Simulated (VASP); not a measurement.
# KTaO₃: convergence, optical spectrum of independent particles

KTaO₃, Pm-3m (no. 221), 5 atoms in the cell. PBE, independent-particle dielectric function; PAW potentials Ta_pv, K_sv, O (PBE set). VASP 6.6.1.

Wanted: ε at zero frequency, electronic within 1 %; spectrum (imaginary part of ε) within 10 %.

POSCAR:
```
KTaO3
1.0
    3.9883000000      0.0000000000      0.0000000000
    0.0000000000      3.9883000000      0.0000000000
    0.0000000000      0.0000000000      3.9883000000
Ta K O
1 1 3
Direct
    0.0000000000      0.0000000000      0.0000000000
    0.5000000000      0.5000000000      0.5000000000
    0.0000000000      0.0000000000      0.5000000000
    0.0000000000      0.5000000000      0.0000000000
    0.5000000000      0.0000000000      0.0000000000
```

The series start from Bands in all (NBANDS): 39; Plane-wave cutoff (eV): 450; Energy points: 2000; k mesh: 7 × 7 × 7; Precision mode: Accurate; Electronic algorithm: Normal. Each series keeps the choices made before it, and each single choice may use up half of a tolerance. Times cover all steps of a run.

## Bands in all (NBANDS)

| Bands in all (NBANDS) | ε at zero frequency, electronic | Spectrum (imaginary part of ε), largest deviation against the largest value | Time (s) |
|---|---|---|---|
| 25 | 4.616 | 18 % | 9.3 |
| 31 | 5.103 | 12 % | 9.5 |
| 39 | 5.37 | 1.8 % | 9.9 |
| 51 | 5.473 | 0.84 % | 11 |
| 67 | 5.51 | 0.89 % | 12 |
| 99 (reference) | 5.526 | 0 % | 14 |

Chosen: 67, the loosest value from which every tighter one stays within half of the tolerance.

## Plane-wave cutoff (eV)

| Plane-wave cutoff (eV) | ε at zero frequency, electronic | Spectrum (imaginary part of ε), largest deviation against the largest value | Time (s) |
|---|---|---|---|
| 240 | 5.356 | 41 % | 6.1 |
| 300 | 5.464 | 10 % | 7.9 |
| 360 | 5.477 | 5.3 % | 12 |
| 450 | 5.51 | 0.55 % | 12 |
| 540 (reference) | 5.513 | 0 % | 15 |

Chosen: 450.

## Energy points

| Energy points | ε at zero frequency, electronic | Spectrum (imaginary part of ε), largest deviation against the largest value | Time (s) |
|---|---|---|---|
| default | 5.51 | 1.8 % | 12 |
| 2000 | 5.51 | 0.24 % | 12 |
| 4000 (reference) | 5.51 | 0 % | 13 |

Chosen: default.

## k mesh

| k mesh | ε at zero frequency, electronic | Spectrum (imaginary part of ε), largest deviation against the largest value | Time (s) |
|---|---|---|---|
| 3 × 3 × 3 | 6.854 | 294 % | 8.2 |
| 4 × 4 × 4 | 5.969 | 163 % | 10 |
| 5 × 5 × 5 | 5.66 | 131 % | 10 |
| 7 × 7 × 7 | 5.51 | 72 % | 12 |
| 9 × 9 × 9 | 5.491 | 58 % | 17 |
| 11 × 11 × 11 | 5.488 | 48 % | 22 |
| 14 × 14 × 14 (reference) | 5.488 | 0 % | 39 |

Chosen: 14 × 14 × 14; the next looser run is off by more than half of the tolerance, so convergence isn't shown beyond this value.

## Precision mode

| Precision mode | ε at zero frequency, electronic | Spectrum (imaginary part of ε), largest deviation against the largest value | Time (s) |
|---|---|---|---|
| Accurate | 5.488 | 0 % | 39 |
| Normal | 5.488 | 0.017 % | 30 |
| Single | 5.487 | 0.15 % | 41 |

Chosen: Normal; it saves 8.9 s of 39, so Accurate would do nearly as well.

## Electronic algorithm

| Electronic algorithm | ε at zero frequency, electronic | Spectrum (imaginary part of ε), largest deviation against the largest value | Time (s) |
|---|---|---|---|
| Normal | 5.488 | 0 % | 30 |
| Fast | 5.488 | 1.1 % | 35 |
| Exact | 5.488 | 0.27 % | 874 |

Chosen: Normal; no other choice that stays within half of the tolerance saves 30 % of the time.

## All choices together

| Input | ε at zero frequency, electronic | Spectrum (imaginary part of ε), largest deviation against the largest value | Time (s) |
|---|---|---|---|
| all settings of the optics step left to the defaults, ground-state mesh (naive) | 4.18 | 59 % | 8.9 |
| chosen settings | 5.488 | 2.3 % | 30 |
| reference settings throughout | 5.509 | 0 % | 66 |

The chosen settings stay within the tolerance of the reference run, but the reference itself isn't shown to be converged in: k mesh.

## The input

INCAR.step1:
```
PREC = Normal
ENCUT = 450
ISMEAR = 0
SIGMA = 0.02
EDIFF = 1E-7
LASPH = True
KPAR = 4
LWAVE = False
LCHARG = True
GGA = PE
```

INCAR.step2:
```
PREC = Normal
ENCUT = 450
ISMEAR = 0
SIGMA = 0.05
EDIFF = 1E-6
LASPH = True
KPAR = 4
LWAVE = False
LCHARG = False
ICHARG = 11
LOPTICS = True
NBANDS = 67
CSHIFT = 0.1
ALGO = Normal
GGA = PE
```

KPOINTS.step1:
```
k-points
0
Gamma
  7 7 7
```

KPOINTS.step2:
```
Automatic mesh
0
Gamma
  14 14 14
  0 0 0
```

Commands (each step's output is kept before the next begins):
```
cat potpaw_PBE.64/Ta_pv/POTCAR potpaw_PBE.64/K_sv/POTCAR potpaw_PBE.64/O/POTCAR > POTCAR
cp INCAR.step1 INCAR
cp KPOINTS.step1 KPOINTS
mpirun -np 4 vasp_std > vasp.out
cp INCAR.step2 INCAR
cp KPOINTS.step2 KPOINTS
mpirun -np 4 vasp_std > vasp.out
```

Limits: Spin-orbit coupling is left out, which can matter with atoms this heavy; the pull between electron and hole is left out; the onset follows the functional's gap, which semilocal functionals usually make too small.

The chosen input took VASP 6.6.1 30 s on 4 cores (AMD EPYC 9R45 (Zen 5)), a shared host.

## An input that fails: one empty band

It runs to its end, but against the unchanged starting input it is off by 54 % in the ε at zero frequency, electronic, 57 % in the spectrum (imaginary part of ε).

Changes against the starting input:
```
(step 2)
- NBANDS = 39
+ NBANDS = 20
```
